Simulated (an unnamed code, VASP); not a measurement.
**Cross-check of NbInO4 between VASP and the unnamed code**

One calculation is typed for both programs; each brings its own data sets. How far apart do they land? The cell is taken from a series of runs on this material, whose earlier steps may have relaxed, scaled, displaced or heated it; both programs get it as it stands.

Main program and level: unnamed code; plane waves, with VASP 6.6.1 beside it; PBE0.

## Step 1: The starting structure

Symmetry: P2/c, No. 13, monoclinic system. The conventional cell has a = 4.835 Å, b = 5.771 Å, c = 5.144 Å, α = 90.00°, β = 91.13°, γ = 90.00°. Nb has 6 O at 1.88 to 2.15 Å nearest. In has 6 O at 2.10 to 2.23 Å nearest. Nearest to O lie 1 Nb at 1.88 Å and 2 In at 2.15 to 2.23 Å. Nearest to O lie 2 Nb at 1.98 to 2.15 Å and 1 In at 2.10 Å. Farther neighbours and most contacts between anions are not listed.

## Step 2: VASP: single point, PBE0

With cell and atoms fixed, the geometry can't cause a difference; cores, projectors, grids and the points listed under the comparison can.

Lines of VASP's logs that name or quote its potential files are left out.

The run reads the wave functions of an earlier VASP run, which isn't shown here.

Input file INCAR:

```
SYSTEM = NbInO4
PREC = Accurate
ENCUT = 520
EDIFF = 1E-06
NELM = 100
ISMEAR = 0
SIGMA = 0.01
LREAL = .FALSE.
ALGO = Normal
LHFCALC = .TRUE.
AEXX = 0.25
GGA = PE
LASPH = .TRUE.
NBANDS = 62
PRECFOCK = Fast
LORBIT = 11
LWAVE = .FALSE.
LCHARG = .FALSE.
KPAR = 8
NCORE = 2
ISIF = 2
```

Input file POSCAR:

```
NbInO4
1.0
    4.8355000000      0.0000000000      0.0000000000
    0.0000000000      5.7709000000      0.0000000000
   -0.1014445258      0.0000000000      5.1429996119
Nb In O
2 2 8
Direct
    0.0000000000      0.1779000000      0.2500000000
    0.0000000000      0.8221000000      0.7500000000
    0.5000000000      0.6825000000      0.2500000000
    0.5000000000      0.3175000000      0.7500000000
    0.2600000000      0.6180000000      0.9010000000
    0.7400000000      0.6180000000      0.5990000000
    0.7400000000      0.3820000000      0.0990000000
    0.2600000000      0.3820000000      0.4010000000
    0.2170000000      0.8980000000      0.4380000000
    0.7830000000      0.8980000000      0.0620000000
    0.7830000000      0.1020000000      0.5620000000
    0.2170000000      0.1020000000      0.9380000000
```

Input file KPOINTS:

```
Automatic mesh
0
Gamma
4 4 4
0 0 0
```

Potentials, in the order of the species: Nb_sv, In_d and O (PBE family, release 64).

Run with:

```console
> mpirun -np 16 vasp_std
```

Numbers of over 12 decimals in the logs are rounded to 6 here.

Output:

```text
[banner, memory and clock lines left out]
running   16 mpi-ranks, on    1 nodes
 distrk:  each k-point on    2 cores,    8 groups
 distr:  one band on    2 cores,    1 groups

 POSCAR found type information on POSCAR NbInO
 POSCAR found :  3 types and      12 ions
 LDA part: xc-table for (Slater+PW92), standard interpolation
 found WAVECAR, reading the header
 POSCAR, INCAR and KPOINTS ok, starting setup
 FFT: planning ... GRIDC
 FFT: planning ... GRID_SOFT
 FFT: planning ... GRID
 reading WAVECAR
 the WAVECAR file was read successfully
 initial charge from wavefunction
 entering main loop
       N       E                     dE             d eps       ncg     rms          rms(c)
DAV:   1    -0.121421066327E+03   -0.12142E+03   -0.24567E+00  5514   0.120E+01    0.544E+00
DAV:   2    -0.121322011181E+03    0.99055E-01   -0.37738E-01  4562   0.445E+00    0.490E+00
DAV:   3    -0.121321796349E+03    0.21483E-03   -0.11986E-01  5224   0.196E+00    0.442E+00
DAV:   4    -0.121320042427E+03    0.17539E-02   -0.16204E-02  4984   0.809E-01    0.277E+00
DAV:   5    -0.121318784950E+03    0.12575E-02   -0.73938E-03  4744   0.464E-01    0.177E+00
DAV:   6    -0.121318713379E+03    0.71571E-04   -0.54864E-04  5440   0.173E-01    0.112E+00
DAV:   7    -0.121318573334E+03    0.14005E-03   -0.31964E-04  5528   0.124E-01    0.686E-01
DAV:   8    -0.121318571175E+03    0.21585E-05   -0.69038E-05  5128   0.503E-02    0.411E-01
DAV:   9    -0.121318564116E+03    0.70586E-05   -0.19922E-05  5112   0.337E-02    0.244E-01
DAV:  10    -0.121318565142E+03   -0.10259E-05   -0.69476E-06  3672   0.151E-02    0.146E-01
DAV:  11    -0.121318565419E+03   -0.27688E-06   -0.73857E-07  2400   0.920E-03
   1 F= -.12131857E+03 E0= -.12131857E+03  d E =0.000000E+00
```

Hardware: 16 MPI ranks of Intel Xeon Platinum 8488C (Sapphire Rapids), shared host.

Parts of OUTCAR (step 2):

```text
ion  position               nearest neighbor table
   1  0.000  0.178  0.250-   7 1.88   8 1.88  11 1.98  12 1.98   9 2.15  10 2.15
   2  0.000  0.822  0.750-   5 1.88   6 1.88   9 1.98  10 1.98  11 2.15  12 2.15
   3  0.500  0.682  0.250-   9 2.10  10 2.10   5 2.15   6 2.15   7 2.23   8 2.23   4 3.32   4 3.32

  LATTYP: Found a simple monoclinic cell.
 ALAT       =     4.8355000000
 B/A-ratio  =     1.1934443181
 C/A-ratio  =     1.0637989867
 COS(beta)  =    -0.0197209420

 Subroutine GETGRP returns: Found  4 space group operations
 (whereof  2 operations were pure point group operations)

The static configuration has the point symmetry S_2 .
 The point group associated with its full space group is C_2h.

 Found     30 irreducible k-points:

   k-points           NKPTS =     30   k-points in BZ     NKDIM =     64   number of bands    NBANDS=     62

   dimension x,y,z NGX =    36 NGY =   48 NGZ =   40
   dimension x,y,z NGXF=    72 NGYF=   96 NGZF=   80

   ENCUT  =  520.0 eV  38.22 Ry    6.18 a.u.   8.99 10.73  9.56*2*pi/ulx,y,z

   NELECT =     100.0000    total number of electrons

 k-points in reciprocal lattice and weights: Automatic mesh
   0.00000000  0.00000000  0.00000000       0.016
   0.25000000  0.00000000 -0.00000000       0.031
   0.50000000  0.00000000 -0.00000000       0.016
   0.00000000  0.25000000  0.00000000       0.031
   0.25000000  0.25000000 -0.00000000       0.062
   0.50000000  0.25000000 -0.00000000       0.031
   0.00000000  0.50000000  0.00000000       0.016
   0.25000000  0.50000000 -0.00000000       0.031
   0.50000000  0.50000000 -0.00000000       0.016
[...]
0.25000000  0.50000000  0.50000000       0.031
   0.50000000  0.50000000  0.50000000       0.016

  exchange ACFDT corr.  =         0.00000000  see jH, gK, PRB 81, 115126

 average (electrostatic) potential at core
       1 -78.2881       2 -78.2881       3 -87.1096       4 -87.1096       5 -61.8802
       6 -61.8802       7 -61.8802       8 -61.8802       9 -61.7388      10 -61.7388
      11 -61.7388      12 -61.7388

 E-fermi :   3.7512

 k-point     1 :       0.0000    0.0000    0.0000
  band No.  band energies     occupation
    ...
     46       2.8426      2.00000
     47       2.9669      2.00000
     48       3.0752      2.00000
     49       3.3456      2.00000
     50       3.3694      2.00000
     51       9.3961      0.00000
     52       9.9110      0.00000
     53      10.0191      0.00000
     54      10.0466      0.00000
     55      10.3404      0.00000
    ...

 k-point     2 :       0.2500    0.0000   -0.0000
  band No.  band energies     occupation
    ...
     46       2.7609      2.00000
     47       2.9324      2.00000
     48       3.0553      2.00000
     49       3.3178      2.00000
     50       3.4063      2.00000
     51       9.5939      0.00000
     52       9.8930      0.00000
     53       9.9363      0.00000
     54      10.1490      0.00000
     55      10.7487      0.00000
    ...

 k-point     3 :       0.5000    0.0000   -0.0000
  band No.  band energies     occupation
    ...
     46       2.8228      2.00000
     47       3.1918      2.00000
     48       3.2344      2.00000
     49       3.2658      2.00000
     50       3.4603      2.00000
     51       9.8204      0.00000
     52       9.8445      0.00000
     53       9.8649      0.00000
     54      10.3509      0.00000
     55      10.3614      0.00000
    ...

  Total       -0.3985434     -0.0310233     -0.6909227      0.0000000      0.0000000     -0.0302346
  in kB       -4.4492290     -0.3463356     -7.7132714      0.0000000      0.0000000     -0.3375310
  external PRESSURE =      -4.1696120 kB  Pullay stress =       0.0000000 kB

  energy-cutoff  :      520.00
  volume of cell :      143.52
      direct lattice vectors                 reciprocal lattice vectors
     4.835500000  0.000000000  0.000000000     0.206803847  0.000000000  0.004079160
     0.000000000  5.770900000  0.000000000     0.000000000  0.173283197  0.000000000
    -0.101444526  0.000000000  5.142999612     0.000000000  0.000000000  0.194439058

 POSITION                                       TOTAL-FORCE (eV/Angst)
 -----------------------------------------------------------------------------------
     -0.02536      1.02664      1.28575        -0.000000      0.146729     -0.000000
     -0.07608      4.74426      3.85725        -0.000000     -0.146729      0.000000
      2.39239      3.93864      1.28575        -0.000000     -0.113572     -0.000000
      2.34167      1.83226      3.85725        -0.000000      0.113572      0.000000
      1.16583      3.56642      4.63384        -0.294165      0.277294     -0.151981
      3.51750      3.56642      3.08066         0.294165      0.277294      0.151981
      3.56823      2.20448      0.50916         0.294165     -0.277294      0.151981
      1.21655      2.20448      2.06234        -0.294165     -0.277294     -0.151981
      1.00487      5.18227      2.25263        -0.395390      0.090546      0.242486
      3.77991      5.18227      0.31887         0.395390      0.090546     -0.242486
      3.72918      0.58863      2.89037         0.395390     -0.090546     -0.242486
      0.95415      0.58863      4.82413        -0.395390     -0.090546      0.242486
 -----------------------------------------------------------------------------------
    total drift:                               -0.000001     -0.000003     -0.000000

  FREE ENERGIE OF THE ION-ELECTRON SYSTEM (eV)
  ---------------------------------------------------
  free  energy   TOTEN  =      -121.3185654191 eV

  energy  without entropy=     -121.3185654191  energy(sigma->0) =     -121.31856542

 total charge
# of ion       s       p       d       tot
------------------------------------------
    1        2.213   6.152   1.961  10.327
    2        2.213   6.152   1.961  10.327
    3        0.597   0.639  10.090  11.326
    4        0.597   0.639  10.090  11.326
    5        1.575   3.528   0.000   5.104
    6        1.575   3.528   0.000   5.104
    7        1.575   3.528   0.000   5.104
    8        1.575   3.528   0.000   5.104
    9        1.567   3.544   0.000   5.111
   10        1.567   3.544   0.000   5.111
   11        1.567   3.544   0.000   5.111
   12        1.567   3.544   0.000   5.111
--------------------------------------------------
tot         18.188  41.872  24.104  84.164

[... 3 further parts left out ...]
```

The run ends at a pressure of -0.42 GPa, with forces up to 0.47 eV/Å.

## Step 3: unnamed code: single point, PBE0

The unnamed code runs on its default PAW (the set named soft_2) files.

The same cell, functional and mesh now go to the unnamed code, which takes its cutoff from its data sets.

Input file input.yaml:

```yaml
crystal:
  lattice:
    - [4.8355, 0.0, 0.0]
    - [0.0, 5.7709, 0.0]
    - [-0.1014445258, 0.0, 5.1429996119]
  atoms:
    - { symbol: Nb, position: [0.0, 0.1779, 0.25] }
    - { symbol: Nb, position: [0.0, 0.8221, 0.75] }
    - { symbol: In, position: [0.5, 0.6825, 0.25] }
    - { symbol: In, position: [0.5, 0.3175, 0.75] }
    - { symbol: O, position: [0.26, 0.618, 0.901] }
    - { symbol: O, position: [0.74, 0.618, 0.599] }
    - { symbol: O, position: [0.74, 0.382, 0.099] }
    - { symbol: O, position: [0.26, 0.382, 0.401] }
    - { symbol: O, position: [0.217, 0.898, 0.438] }
    - { symbol: O, position: [0.783, 0.898, 0.062] }
    - { symbol: O, position: [0.783, 0.102, 0.562] }
    - { symbol: O, position: [0.217, 0.102, 0.938] }
kpoints:
  mp_grid: { grid: [4, 4, 4] }
  band_path:
    path:
      - [0.0, 0.0, 0.0]
      - [0.0, 0.5, 0.0]
      - [0.0, 0.5, 0.5]
      - [0.0, 0.0, 0.5]
      - [-0.5, 0.0, 0.5]
      - [-0.5, 0.5, 0.5]
      - [-0.5, 0.5, 0.0]
      - [-0.5, 0.0, 0.0]
      - [0.3333333333, 0.0, -0.25]
      - [0.1666666667, 0.0, -0.5]
    npoints: 1
hamiltonian:
  xc: pbe0
scf:
  occupations: { method: fixed }
  n_extra_bands: 8
output:
  eigenvalues: true
```

Run with:

```console
> dft run input.yaml --threads 24 --pin off --max-ram 82944MiB --backend cuda --events-out ev --progress --plain --runs-dir out --devices 1 --max-vram 78GiB
```

Output:

```text
scf.n_extra_bands = 8 over 50 filled bands (N_el = 100.0): the run solves 58 bands
GPUs: using 1 of 1 available (devices: 1).
Engine: dft, aarch64-unknown-linux-gnu
Pseudopotentials: kind: paw
Pseudopotential: Nb, paw, valence charge 13, recommended cutoff 420 eV (normal), Nb.paw
Pseudopotential: In, paw, valence charge 13, recommended cutoff 420 eV (normal), In.paw
Pseudopotential: O, paw, valence charge 6, recommended cutoff 420 eV (normal), O.paw
Functional definition: PBE0
  parameter a = 0.25
  parameter kappa = 0.804
  parameter beta = 0.066725
  exchange = (1 - a)*pbe_x(kappa = kappa, mu = beta*pi^2/3) + a*exact_x
  correlation = pbe_c(beta = beta)
davidson cushion auto → on  (no smearing: the cushion is to keep the highest requested band from converging to the state above it; pin scf.eigensolver.cushion to override)
[...]
Crystal: 12 atoms, lattice volume = 143.516 Å³
Basis set: ecut = 420 eV, 2809 PW (Γ)
Bands: 58, of which v1, the nominal top of the filled ones, is band 50 counted from 1 (49 counted from 0)
Symmetry: 4 space group operations
Space group: P2/c (ITA 13), of the structure as read, at distance tolerance 5.2e-5 Å
k-points: 30 of 64
Non-local potential: Nb, projectors of the file, l = 0: 3, l = 1: 2, l = 2: 2, l = 3: 1
Non-local potential: In, projectors of the file, l = 0: 2, l = 1: 2, l = 2: 2, l = 3: 2
Non-local potential: O, projectors of the file, l = 0: 2, l = 1: 2, l = 2: 1
PAW form: soft (Blöchl's): semilocal exchange-correlation on the pseudo side does not see the compensation charge
PAW frozen core: Nb, regenerated for the run's functional, and the local potential with it (the file was generated under x = pbe(κ = 0.804, μ = 0.219515), c = pbe(β = 0.066725))
PAW frozen core: In, regenerated for the run's functional, and the local potential with it (the file was generated under x = pbe(κ = 0.804, μ = 0.219515), c = pbe(β = 0.066725))
PAW frozen core: O, regenerated for the run's functional, and the local potential with it (the file was generated under x = pbe(κ = 0.804, μ = 0.219515), c = pbe(β = 0.066725))
PAW one-centre angular grid: Nb, 590 points (default); XC on 64 Gauss nodes
PAW one-centre angular grid: In, 590 points (default); XC on 64 Gauss nodes
PAW one-centre angular grid: O, 110 points (default); XC on 64 Gauss nodes
Initial density: superposition of atomic densities (neutral atoms: chi_scale 0, normalization atom), corrected by the library's trained network
Initial wavefunctions: pseudopotential atomic-orbital guess
[...]
Functional: x = pbe(κ = 0.804, μ = 0.219515), c = pbe(β = 0.066725), warm-up for x = 0.75 pbe(κ = 0.804, μ = 0.219515) + 0.25 exact, c = pbe(β = 0.066725)
SCF iter   1: F=—  HF=-24846.579781 eV  |F-HF|=—  |Δ(HF+E_count)|=         —  Δρ=2.43e-3  dr2=2.93e-3  ethr=1.77e-3  ⟨swp⟩=5.5  Hψ=8176  notcnv=0
preconditioner: auto → none  [insulator: Δε(μ)=3.359 eV  Ē_g=14.995 eV  n_scr=38 (ndim 8)  ℏωp=30.4 eV  f_vac=0.027]
SCF iter   2: F=—  HF=-24846.588402 eV  |F-HF|=—  |Δ(HF+E_count)|=   8.62e-3  Δρ=1.73e-3  dr2=3.36e-3  ethr=2.93e-6  ⟨swp⟩=6.1  Hψ=7436  notcnv=0  defer=11
SCF iter   3: F=-24846.588080 eV  HF=-24846.588462 eV  |F-HF|=3.83e-4  |Δ(HF+E_count)|=   6.02e-5  Δρ=9.08e-4  dr2=1.00e-3  ethr=2.93e-6  ⟨swp⟩=3.4  Hψ=4615  notcnv=0
SCF 1 stopped early in 3 iterations: F = -24846.588080 eV  dr2 = 1.00e-3
  greatest PAW one-centre occupation: 0.999 electrons in one spin orbital (limit 2), on the Nb atom at site 1 (counted from 0), in its partial waves of l = 0
[...]
Exchange kernel: α = 0.2500, full range, Wigner–Seitz truncation, v(0) = 14992.0288 eV·Å³, q-mesh 4×4×4, nearest image of the exchange supercell L = 19.34 Å, pair-density grid 25×32×30, without the augmentation charges, whose exchange is taken in its separable form by FFT convolution over the k-point mesh (sized by the pseudopotential files, 36×40×36 at the most), smooth part of the exact exchange by density-matrix convolution in up to 6.59 GiB of GPU memory as planned if the GPU has room (build and FFT work areas not counted)
Frozen-core exchange: fock
SCF iter   1: F=—  HF=-24856.048834 eV  |F-HF|=—  |Δ(HF+E_count)|=         —  Δρ=1.67e-2  dr2=7.12e-1  ethr=1.00e-5  ⟨swp⟩=7.0  Hψ=8346  notcnv=0
preconditioner: auto → none  [insulator: Δε(μ)=5.999 eV  Ē_g=15.455 eV  n_scr=38 (ndim 8)  ℏωp=28.4 eV  f_vac=0.027]
SCF iter   2: F=—  HF=-24855.944145 eV  |F-HF|=—  |Δ(HF+E_count)|=   1.05e-1  Δρ=1.46e-2  dr2=4.13e-1  ethr=1.00e-5  ⟨swp⟩=6.0  Hψ=7512  notcnv=0
[...]
SCF iter   7: F=-24855.928934 eV  HF=-24855.928941 eV  |F-HF|=6.96e-6  |Δ(HF+E_count)|=   7.63e-5  Δρ=1.18e-4  dr2=3.10e-5  ethr=3.05e-7  ⟨swp⟩=2.5  Hψ=3867  notcnv=0
SCF 2 stopped early in 7 iterations: F = -24855.928934 eV  dr2 = 3.10e-5
  greatest PAW one-centre occupation: 1.000 electrons in one spin orbital (limit 2), on the Nb atom at site 1 (counted from 0), in its partial waves of l = 0
hybrid outer 1: dexx = +8.594e-2 eV, tail = 1.79e-4 eV
[...]
Exchange kernel: α = 0.2500, full range, Wigner–Seitz truncation, v(0) = 14992.0288 eV·Å³, q-mesh 4×4×4, nearest image of the exchange supercell L = 19.34 Å, pair-density grid 25×32×30, without the augmentation charges, whose exchange is taken in its separable form by FFT convolution over the k-point mesh (sized by the pseudopotential files, 36×40×36 at the most), smooth part of the exact exchange by density-matrix convolution in up to 6.59 GiB of GPU memory as planned if the GPU has room (build and FFT work areas not counted)
Frozen-core exchange: fock
SCF iter   1: F=—  HF=-24855.927851 eV  |F-HF|=—  |Δ(HF+E_count)|=         —  Δρ=1.69e-4  dr2=4.19e-5  ethr=8.93e-7  ⟨swp⟩=5.2  Hψ=3984  notcnv=0
[...]
iter 2 solved again at ethr=2.26e-9 eV; its pass at ethr=3.80e-8 eV (dr2=2.26e-6 eV) is discarded
SCF iter   2: F=—  HF=-24855.927843 eV  |F-HF|=—  |Δ(HF+E_count)|=   7.54e-6  Δρ=5.02e-5  dr2=2.72e-6  ethr=2.26e-9  ⟨swp⟩=2.9  Hψ=8957  notcnv=0
SCF iter   3: F=—  HF=-24855.927845 eV  |F-HF|=—  |Δ(HF+E_count)|=   1.81e-6  Δρ=2.45e-5  dr2=5.46e-7  ethr=2.24e-9  ⟨swp⟩=6.1  Hψ=4497  notcnv=0  defer=38
SCF iter   4: F=-24855.927845 eV  HF=-24855.927845 eV  |F-HF|=5.28e-9  |Δ(HF+E_count)|=   8.71e-8  Δρ=9.54e-6  dr2=5.60e-8  ethr=4.20e-10  ⟨swp⟩=3.1  Hψ=4386  notcnv=0
SCF 3 converged in 4 iterations: F = -24855.927845 eV  dr2 = 5.60e-8
hybrid outer 2: dexx = +2.855e-6 eV, tail = 1.54e-7 eV, Δε = 5.02e-3 eV (about 1.99e-4 eV left of the loop's levels)
the search or the solves at the SCF's close seem to have found levels that the self-consistency loop had missed (the run counts 1). By its estimate they hold under 1e-12 electrons; where the run keeps them, the occupations were computed again with them
[...]
NSCF: frozen V_eff on 10 k-points
hybrid SCF converged: 2 outer / 11 inner (+3 warm-up), last move |dexx| = 2.85e-6 eV, tail = 1.54e-7 eV
Stability not checked: this state was not tested for a lower state beside it, because the functional holds exact exchange (a hybrid, or Hartree-Fock), whose exchange loop this test does not read (fock_operator; see scf.lower_state_search)
Free energy (F): -24855.927845 eV
Frozen-core exchange: fock
Harris-Foulkes:  -24855.927845 eV  (|F-HF|=5.28e-9)
Internal energy: -24855.927845 eV  (E = F + TS)
E sigma→0 (E₀):  -24855.927845 eV
Fermi energy:    7.490552 eV
--- Per-component energies (eV) ---
  E_band       = -542.656758
  E_kinetic    = 2690.311309
  E_local      = -6450.858563  (includes V_loc(G=0)·N_el)
  E_nonlocal   = 1343.717932
  E_hartree    = 2308.074993
  E_xc         = -1055.413408
  E_vxc        = -1061.063865  (∫ρ·V_xc dr)
  E_exx        = -335.221813  (= α·E_x^exact, valence–valence)
  E_paw        = -15722.656358  (= ΣΔE_a)
  E_vpaw       = -1010.491191  (= ΣTr[D̂ρ^β])
  E_aug_tail   = 0.019530  (compensation charges beyond the density's cutoff)
  E_ewald      = -7633.930159
  E_core_change = 0.028693  (= ΣΔE_core)
  E_smearing   = -0.000000  (= −TS)
  E_closure    = -0.000000  (closes the sum)
  Σ components = -24855.927845   (vs F -24855.927845, Δ=0.00e0)
--- Band table (eV; the first three rows and the last of 30) ---
  k-point 0: bands = [... 46 lower, 6.9193, 7.0262, 7.2974, 7.3188, 13.3565, 13.8675, 13.9834, 14.0093, ... 4 higher]
  k-point 1: bands = [... 46 lower, 7.0432, 7.1074, 7.3016, 7.3582, 13.2925, 13.5110, 13.8917, 13.9235, ... 4 higher]
  k-point 2: bands = [... 46 lower, 7.0360, 7.0360, 7.2761, 7.2761, 13.2356, 13.2356, 13.9476, 13.9476, ... 4 higher]
  k-point 29: bands = [... 46 lower, 6.5994, 6.5994, 7.1320, 7.1320, 13.8812, 13.8812, 13.9355, 13.9355, ... 4 higher]
```

The job ended after 13 s (1 × NVIDIA GB200 (shared by up to 2 runs) with 24 threads of Arm Neoverse V2, shared host; peak memory 2 GiB).

Reading the cycles: dr2 is the Hartree energy of the density residual (eV), the measure of convergence; HF is the Harris–Foulkes estimate of the energy, which meets the free energy F at convergence.

## Step 4: Comparison

Known differences besides the potentials themselves: exact exchange at q = 0 is treated differently, which shows on coarse meshes; VASP keeps PBE cores, the unnamed code makes them for the functional; fixed occupations in the unnamed code, narrow Gaussian smearing in VASP; the cutoff is 420 eV in the unnamed code and 520 eV in VASP; VASP takes a coarser grid for exact exchange (PRECFOCK = Fast). Total energies have different zeros and are not compared.

The two programs side by side:

| quantity | unnamed code | VASP | difference |
| --- | --- | --- | --- |
| gap on the k mesh (eV) | 5.659 | 5.648 | +0.010 |

A gap on the mesh is an upper bound, since the band edges may lie between its points.

## Step 5: Results

```
difference in gap on the k mesh (single point, PBE0) : 0.010 eV
```

**Reading.** The difference in gap on the k mesh is 0.010 eV (single point, PBE0), within the 0.08 eV picked in this series as the mark of a large difference. Such differences can come from data sets, numerical settings and the points named under the comparisons, not from the functional's error against experiment.

[Lines on the potential files, build, host, timing and source positions are cut from VASP's logs without a mark.]

[Logs are printed without paths, hosts, clocks, repeated set-up lines and the standing remarks that a program may print on its own settings, such as how far it seeks lower states.]

[Hosts, paths, dates, database ids (printed as entryN), source tags and the programs' standing remarks are cut or masked in the printed files.]

[VASP runs that did not converge can be left out without a line of their own.]
